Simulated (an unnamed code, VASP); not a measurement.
# Li4Al6Zn2Si17O47 (glassy 71SiO2-12Al2O3-8ZnO-8Li2O (mol %)) in two plane-wave programs

Wanted: the spread between two codes on one cell, functional and k mesh. The cell is taken from a series of runs on this material, whose earlier steps may have relaxed, scaled, displaced or heated it; both programs get it as it stands.

Main program and level: unnamed code; plane waves, with VASP 6.6.1 beside it; PBE.

### Step 1. Set-up

The cell holds 152 atoms: 34 Si, 12 Al, 4 Zn, 8 Li and 94 O. Cell: a = 12.466 Å, b = 12.466 Å, c = 12.466 Å, α = 90.0°, β = 90.0°, γ = 90.0°. As first built, before any earlier steps moved the atoms or strained the cell (in the runner's words): 152 atoms (34 Si, 12 Al, 4 Zn, 8 Li, 94 O) placed at random at 2.52 g/cm^3, melted at 4000 K for 10 ps at fixed volume with the Morse and Coulomb pair potential with partial charges (Pedone, Malavasi, Menziani, Cormack and Segre, J. Phys. Chem. B 110, 11780 (2006)). Quenched from 4000 K to 300 K at 50 K/ps and fixed volume, held 10 ps at zero pressure.

### Step 2. The unnamed code: single point, PBE

The unnamed code runs on its default PAW (the set named soft_2) files.

With cell and atoms fixed, the geometry can't cause a difference; cores, projectors, grids and the points listed under the comparison can.

Contents of input.yaml:

```yaml
crystal:
  lattice:
    - [12.46647, 0.0, 0.0]
    - [0.0, 12.46647, 0.0]
    - [0.0, 0.0, 12.46647]
  atoms:
    - { symbol: Si, position: [0.58583, 0.81816, 0.23324] }
    - { symbol: Si, position: [0.45314, 0.09689, 0.99734] }
    - { symbol: Si, position: [0.12322, 0.05766, 0.9016] }
    - { symbol: Si, position: [0.5349, 0.52515, 0.99631] }
    - { symbol: Si, position: [0.90273, 0.69557, 0.25103] }
    - { symbol: Si, position: [0.3964, 0.55981, 0.41066] }
    - { symbol: Si, position: [0.01141, 0.98782, 0.68681] }
    - { symbol: Si, position: [0.20977, 0.63874, 0.77974] }
    - { symbol: Si, position: [0.45229, 0.29902, 0.74931] }
    - { symbol: Si, position: [0.39064, 0.95419, 0.27376] }
    - { symbol: Si, position: [0.70615, 0.26486, 0.80547] }
    - { symbol: Si, position: [0.38979, 0.52659, 0.65414] }
    - { symbol: Si, position: [0.65184, 0.54012, 0.39235] }
    - { symbol: Si, position: [0.87539, 0.89897, 0.38124] }
    - { symbol: Si, position: [0.41975, 0.85588, 0.97203] }
    - { symbol: Si, position: [0.76166, 0.90142, 0.06815] }
    - { symbol: Si, position: [0.1596, 0.357, 0.08117] }
    - { symbol: Si, position: [0.62901, 0.77692, 0.9135] }
    - { symbol: Si, position: [0.19307, 0.17958, 0.42983] }
    - { symbol: Si, position: [0.31307, 0.66004, 0.01264] }
    - { symbol: Si, position: [0.80674, 0.35284, 0.36633] }
    - { symbol: Si, position: [0.88569, 0.76551, 0.68828] }
    - { symbol: Si, position: [0.04198, 0.38064, 0.47828] }
    - { symbol: Si, position: [0.30995, 0.79852, 0.45335] }
    - { symbol: Si, position: [0.40999, 0.16593, 0.53602] }
    - { symbol: Si, position: [0.9831, 0.62868, 0.84966] }
    - { symbol: Si, position: [0.67587, 0.6162, 0.16881] }
    - { symbol: Si, position: [0.11295, 0.94378, 0.47088] }
    - { symbol: Si, position: [0.23595, 0.28583, 0.85433] }
    - { symbol: Si, position: [0.88082, 0.40864, 0.87462] }
[... 116 atom lines left out ...]
    - { symbol: O, position: [0.09584, 0.56581, 0.79015] }
    - { symbol: O, position: [0.5279, 0.54973, 0.41674] }
    - { symbol: O, position: [0.82068, 0.01644, 0.33322] }
    - { symbol: O, position: [0.9694, 0.36169, 0.78808] }
    - { symbol: O, position: [0.22301, 0.60904, 0.08876] }
    - { symbol: O, position: [0.75651, 0.08887, 0.53201] }
kpoints:
  mp_grid: { grid: [1, 1, 1] }
hamiltonian:
  xc: pbe
scf:
  occupations: { method: fixed }
output:
  forces: true
  stress: true
  populations: true
  dos:
    method: { smearing: { sigma: 0.15 } }
    de: 0.1
    projected: { site_lists: { Al: [Al], Li: [Li], O: [O], Si: [Si], Zn: [Zn] } }
  eigenvalues: true
  write_density: true
  write_potential: true
  volumetric_format: npy
```

Command:

```console
> dft run input.yaml --threads 4 --pin off --max-ram 8192MiB --backend cpu --events-out ev --progress --plain --runs-dir out
```

Numbers of over 12 decimals in the logs are rounded to 6 here.

The log of the run:

```text
Engine: dft, x86_64-unknown-linux-gnu
Pseudopotentials: kind: paw
Pseudopotential: Si, paw, valence charge 4, recommended cutoff 420 eV (normal), Si.paw
Pseudopotential: Al, paw, valence charge 3, recommended cutoff 420 eV (normal), Al.paw
Pseudopotential: Zn, paw, valence charge 12, recommended cutoff 420 eV (normal), Zn.paw
Pseudopotential: Li, paw, valence charge 3, recommended cutoff 420 eV (normal), Li.paw
Pseudopotential: O, paw, valence charge 6, recommended cutoff 420 eV (normal), O.paw
Functional definition: PBE
  parameter kappa = 0.804
  parameter beta = 0.066725
  exchange = pbe_x(kappa = kappa, mu = beta*pi^2/3)
  correlation = pbe_c(beta = beta)
Crystal: 152 atoms, lattice volume = 1937.450 Å³
Basis set: ecut = 420 eV, 37705 PW (Γ), exchange–correlation on 180×180×180 points (8 copies of the dense FFT grid, shifted against one another)
Bands: 556, of which v1, the nominal top of the filled ones, is band 404 counted from 1 (403 counted from 0)
Symmetry: 1 space group operations
Space group: P1 (ITA 1), of the structure as read, at distance tolerance 1.2e-4 Å
k-points: 1
Non-local potential: Si, projectors of the file, l = 0: 2, l = 1: 2, l = 2: 2
Non-local potential: Al, projectors of the file, l = 0: 2, l = 1: 2, l = 2: 1
Non-local potential: Zn, projectors of the file, l = 0: 2, l = 1: 2, l = 2: 3, l = 3: 1
Non-local potential: Li, projectors of the file, l = 0: 3, l = 1: 2, l = 2: 1
Non-local potential: O, projectors of the file, l = 0: 2, l = 1: 2, l = 2: 1
PAW form: soft (Blöchl's): semilocal exchange-correlation on the pseudo side does not see the compensation charge
PAW one-centre angular grid: Si, 110 points (default); XC on 64 Gauss nodes
PAW one-centre angular grid: Al, 110 points (default); XC on 64 Gauss nodes
PAW one-centre angular grid: Zn, 590 points (default); XC on 64 Gauss nodes
PAW one-centre angular grid: Li, 110 points (default); XC on 64 Gauss nodes
PAW one-centre angular grid: O, 110 points (default); XC on 64 Gauss nodes
Initial density: superposition of atomic densities (neutral atoms: chi_scale 0, normalization atom), corrected by the library's trained network
Initial wavefunctions: pseudopotential atomic-orbital guess
Functional: x = pbe(κ = 0.804, μ = 0.219515), c = pbe(β = 0.066725)
SCF iter   1: F=—  HF=-96477.074782 eV  |F-HF|=—  |Δ(HF+E_count)|=         —  Δρ=2.16e-3  dr2=1.17e-1  ethr=1.77e-3  ⟨swp⟩=5.0  Hψ=2008  notcnv=0  defer=150
preconditioner: auto → Resta (q_TF=auto, 2.358 Å⁻¹)  ε∞=3.3  [insulator: Δε(μ)=3.582 eV  Ē_g=15.675 eV  n_scr=436 (ndim 8)  ℏωp=23.7 eV  f_vac=0.138  ε∞_Penn≈3.3]
SCF iter   2: F=—  HF=-96477.081757 eV  |F-HF|=—  |Δ(HF+E_count)|=   6.97e-3  Δρ=1.21e-3  dr2=3.06e-2  ethr=1.45e-5  ⟨swp⟩=2.0  Hψ=916  notcnv=0  defer=150
SCF iter   3: F=—  HF=-96477.083997 eV  |F-HF|=—  |Δ(HF+E_count)|=   2.24e-3  Δρ=5.33e-4  dr2=8.34e-3  ethr=3.78e-6  ⟨swp⟩=2.0  Hψ=729  notcnv=0  defer=150
SCF iter   4: F=—  HF=-96477.083606 eV  |F-HF|=—  |Δ(HF+E_count)|=   3.91e-4  Δρ=1.65e-4  dr2=8.06e-4  ethr=1.03e-6  ⟨swp⟩=2.0  Hψ=728  notcnv=0  defer=150
SCF iter   5: F=—  HF=-96477.083593 eV  |F-HF|=—  |Δ(HF+E_count)|=   1.30e-5  Δρ=1.15e-4  dr2=2.19e-4  ethr=9.97e-8  ⟨swp⟩=2.0  Hψ=717  notcnv=0  defer=150
SCF iter   6: F=—  HF=-96477.083575 eV  |F-HF|=—  |Δ(HF+E_count)|=   1.74e-5  Δρ=4.37e-5  dr2=3.56e-5  ethr=2.71e-8  ⟨swp⟩=2.0  Hψ=717  notcnv=0  defer=147
SCF iter   7: F=—  HF=-96477.087955 eV  |F-HF|=—  |Δ(HF+E_count)|=   4.38e-3  Δρ=1.82e-5  dr2=6.35e-6  ethr=4.41e-9  ⟨swp⟩=2.0  Hψ=960  notcnv=0  defer=146
SCF iter   8: F=—  HF=-96477.087956 eV  |F-HF|=—  |Δ(HF+E_count)|=   1.39e-6  Δρ=7.87e-6  dr2=1.18e-6  ethr=7.86e-10  ⟨swp⟩=2.0  Hψ=739  notcnv=0  defer=146
SCF iter   9: F=—  HF=-96477.087957 eV  |F-HF|=—  |Δ(HF+E_count)|=   6.27e-7  Δρ=2.61e-6  dr2=1.38e-7  ethr=1.46e-10  ⟨swp⟩=2.0  Hψ=739  notcnv=0  defer=146
SCF iter  10: F=-96477.087957 eV  HF=-96477.087957 eV  |F-HF|=3.29e-9  |Δ(HF+E_count)|=   5.55e-8  Δρ=1.19e-6  dr2=2.48e-8  ethr=1.24e-11  ⟨swp⟩=21.0  Hψ=5030  notcnv=0
SCF 1 converged in 10 iterations: F = -96477.087957 eV  dr2 = 2.48e-8
  greatest PAW one-centre occupation: 1.000 electrons in one spin orbital (limit 2), on the Li atom at site 55 (counted from 0), in its partial waves of l = 0
SCF converged after 10 iterations
Free energy (F): -96477.087957 eV
Harris-Foulkes:  -96477.087957 eV  (|F-HF|=3.29e-9)
Internal energy: -96477.087957 eV  (E = F + TS)
E sigma→0 (E₀):  -96477.087957 eV
Fermi energy:    3.386723 eV
--- Per-component energies (eV) ---
  E_band       = -3612.284806
  E_kinetic    = 19265.462546
  E_local      = -58997.286365  (includes V_loc(G=0)·N_el)
  E_nonlocal   = 7655.547449
  E_hartree    = 22478.355114
  E_xc         = -9993.305544
  E_vxc        = -11199.241511  (∫ρ·V_xc dr)
  E_paw        = -45477.249370  (= ΣΔE_a)
  E_vpaw       = -5293.715591  (= ΣTr[D̂ρ^β])
[...]
--- Löwdin populations: 152 sites ---
  site symbol       q [e]
     0     Si      2.2418
     1     Si      2.3078
     2     Si      2.2540
     3     Si      2.2712
     4     Si      2.3513
     5     Si      2.2622
     6     Si      2.2562
     7     Si      2.2453
     8     Si      2.2156
     9     Si      2.2475
    10     Si      2.2438
    11     Si      2.1826
    12     Si      2.2623
    13     Si      2.2884
    14     Si      2.2946
    15     Si      2.2897
    16     Si      2.3674
    17     Si      2.2779
    18     Si      2.2881
    19     Si      2.2523
    20     Si      2.3016
    21     Si      2.3291
    22     Si      2.3551
    23     Si      2.2340
[...]
144      O      6.8154
   145      O      6.7758
   146      O      6.7603
   147      O      6.7799
   148      O      6.8820
   149      O      6.8508
   150      O      6.8515
   151      O      6.8478
  spilling = 0.011845 (of n_electrons = 808.000000)
```

Wall time 58 s (4 threads of Intel Xeon Platinum 8488C (Sapphire Rapids), shared host); peak memory 3.1 GiB.

The column dr2 measures how far the density is from self-consistency, as an energy; F and HF (Harris–Foulkes) agree once it is small.

### Step 3. VASP: single point, PBE

The same cell, functional and mesh now go to VASP, with its own data sets.

Lines of VASP's logs that name or quote its potential files are left out.

Contents of INCAR:

```
SYSTEM = Li4Al6Zn2Si17O47
PREC = Accurate
ENCUT = 750
EDIFF = 1E-06
NELM = 120
ISMEAR = 0
SIGMA = 0.01
LREAL = Auto
ALGO = Normal
GGA = PE
NBANDS = 510
LORBIT = 11
LWAVE = .FALSE.
LCHARG = .FALSE.
ISIF = 2
LASPH = .TRUE.
GGA_COMPAT = .FALSE.
EFERMI = MIDGAP
```

Contents of POSCAR:

```
Li4Al6Zn2Si17O47
1.0
   12.4664700000      0.0000000000      0.0000000000
    0.0000000000     12.4664700000      0.0000000000
    0.0000000000      0.0000000000     12.4664700000
Si Al Zn Li O
34 12 4 8 94
Direct
    0.5858300000      0.8181600000      0.2332400000
    0.4531400000      0.0968900000      0.9973400000
    0.1232200000      0.0576600000      0.9016000000
    0.5349000000      0.5251500000      0.9963100000
    0.9027300000      0.6955700000      0.2510300000
    0.3964000000      0.5598100000      0.4106600000
    0.0114100000      0.9878200000      0.6868100000
    0.2097700000      0.6387400000      0.7797400000
    0.4522900000      0.2990200000      0.7493100000
    0.3906400000      0.9541900000      0.2737600000
    0.7061500000      0.2648600000      0.8054700000
    0.3897900000      0.5265900000      0.6541400000
    0.6518400000      0.5401200000      0.3923500000
    0.8753900000      0.8989700000      0.3812400000
    0.4197500000      0.8558800000      0.9720300000
    0.7616600000      0.9014200000      0.0681500000
    0.1596000000      0.3570000000      0.0811700000
    0.6290100000      0.7769200000      0.9135000000
    0.1930700000      0.1795800000      0.4298300000
    0.3130700000      0.6600400000      0.0126400000
    0.8067400000      0.3528400000      0.3663300000
    0.8856900000      0.7655100000      0.6882800000
    0.0419800000      0.3806400000      0.4782800000
    0.3099500000      0.7985200000      0.4533500000
    0.4099900000      0.1659300000      0.5360200000
    0.9831000000      0.6286800000      0.8496600000
    0.6758700000      0.6162000000      0.1688100000
    0.1129500000      0.9437800000      0.4708800000
    0.2359500000      0.2858300000      0.8543300000
    0.8808200000      0.4086400000      0.8746200000
[... 116 atom lines left out ...]
    0.0958400000      0.5658100000      0.7901500000
    0.5279000000      0.5497300000      0.4167400000
    0.8206800000      0.0164400000      0.3332200000
    0.9694000000      0.3616900000      0.7880800000
    0.2230100000      0.6090400000      0.0887600000
    0.7565100000      0.0888700000      0.5320100000
```

Contents of KPOINTS:

```
Automatic mesh
0
Gamma
1 1 1
0 0 0
```

PAW data sets: Si, Al, Zn, Li_sv and O (PBE family, release 64).

Command:

```console
> export OMP_NUM_THREADS=3
> mpirun -np 1 vasp_gam
```

The log of the run:

```text
[banner, memory and clock lines left out]
running    1 mpi-ranks, on    1 nodes
[...]
Offloading initialized ...    1 GPUs detected
[...]
LDA part: xc-table for (Slater+PW92), standard interpolation
 POSCAR, INCAR and KPOINTS ok, starting setup
[...]
entering main loop
       N       E                     dE             d eps       ncg     rms          rms(c)
DAV:   1     0.115965401368E+05    0.11597E+05   -0.53560E+05  1020   0.219E+03
DAV:   2     0.178648832209E+03   -0.11418E+05   -0.10882E+05  1220   0.521E+02
DAV:   3    -0.118875940204E+04   -0.13674E+04   -0.13483E+04  1130   0.202E+02
DAV:   4    -0.126366626526E+04   -0.74907E+02   -0.74363E+02  1232   0.496E+01
[...]
DAV:  18    -0.110729108038E+04   -0.13716E-04   -0.25486E-04  1472   0.351E-02    0.158E-02
DAV:  19    -0.110729108158E+04   -0.12051E-05   -0.33344E-05  1424   0.141E-02    0.122E-02
DAV:  20    -0.110729108067E+04    0.91511E-06   -0.43648E-06  1088   0.123E-02
   1 F= -.11072911E+04 E0= -.11072911E+04  d E =0.000000E+00
```

OUTCAR, selected parts (step 3):

```text
  Total        8.4709557      5.4391782     47.7905791     14.5585134     -4.9745848     -3.9574706
  in kB        7.0050704      4.4979371     39.5204960     12.0391860     -4.1137409     -3.2726367
  external PRESSURE =      17.0078345 kB  Pullay stress =       0.0000000 kB

  FREE ENERGIE OF THE ION-ELECTRON SYSTEM (eV)
  ---------------------------------------------------
  free  energy   TOTEN  =     -1107.2910806661 eV

  energy  without entropy=    -1107.2910806661  energy(sigma->0) =    -1107.29108067

[... 3 further parts left out ...]
[key lines of the parts left out:]
E-fermi :   3.6364
```

The run ends at a pressure of 1.70 GPa, with forces up to 4.5 eV/Å.

### Step 4. Comparison

Known differences besides the potentials themselves: fixed occupations in the unnamed code, narrow Gaussian smearing in VASP; the cutoff is 420 eV in the unnamed code and 750 eV in VASP (PREC = Accurate, projectors in real space). Total energies have different zeros and are not compared.

The two programs side by side:

| quantity | unnamed code | VASP | difference |
| --- | --- | --- | --- |
| pressure (GPa) | 1.69 | 1.70 | -0.01 |
| gap on the k mesh (eV) | 3.607 | 3.602 | +0.005 |

Forces on 10 of the 152 atoms, those with the largest forces and the largest differences (eV/Å; atoms numbered as in POSCAR):

| atom | unnamed code x, y, z | VASP x, y, z |
| --- | --- | --- |
| Si8 | -0.406, 3.221, -0.030 | -0.383, 3.170, -0.026 |
| Si16 | 0.026, -2.565, 1.869 | 0.039, -2.580, 1.896 |
| Si18 | 1.202, 3.676, 2.264 | 1.237, 3.627, 2.286 |
| Al43 | -3.216, 0.357, -1.878 | -3.255, 0.382, -1.909 |
| Li56 | 0.449, 0.466, 1.131 | 0.506, 0.508, 1.210 |
| O62 | -0.011, -3.409, -2.303 | -0.034, -3.426, -2.311 |
| O106 | -1.987, 0.293, 1.824 | -2.063, 0.223, 1.880 |
| O111 | 3.130, 1.738, 1.021 | 3.165, 1.753, 1.052 |
| O140 | 2.152, 0.797, -0.351 | 2.131, 0.917, -0.333 |
| O149 | 1.137, -2.834, 0.463 | 1.139, -2.865, 0.466 |

The forces differ by 26 meV/Å r.m.s., which is 2.4 % of the r.m.s. force of 1.059 eV/Å (both taken over all components). A gap on the mesh is an upper bound, since the band edges may lie between its points.

### Step 5. Summary of results

| Item | Value |
| --- | --- |
| r.m.s. force difference (single point, PBE) | 2.4 % of the r.m.s. force |

The r.m.s. force difference is 2.4 % of the r.m.s. force (single point, PBE), within the 3 % picked in this series as the mark of a large difference. Such differences can come from data sets, numerical settings and the points named under the comparisons, not from the functional's error against experiment.

[Lines on the potential files, build, host, timing and source positions are cut from VASP's logs without a mark.]

[Logs are printed without paths, hosts, clocks, repeated set-up lines and the standing remarks that a program may print on its own settings, such as how far it seeks lower states.]

[Hosts, paths, dates, database ids (printed as entryN), source tags and the programs' standing remarks are cut or masked in the printed files.]

[VASP runs that did not converge can be left out without a line of their own.]
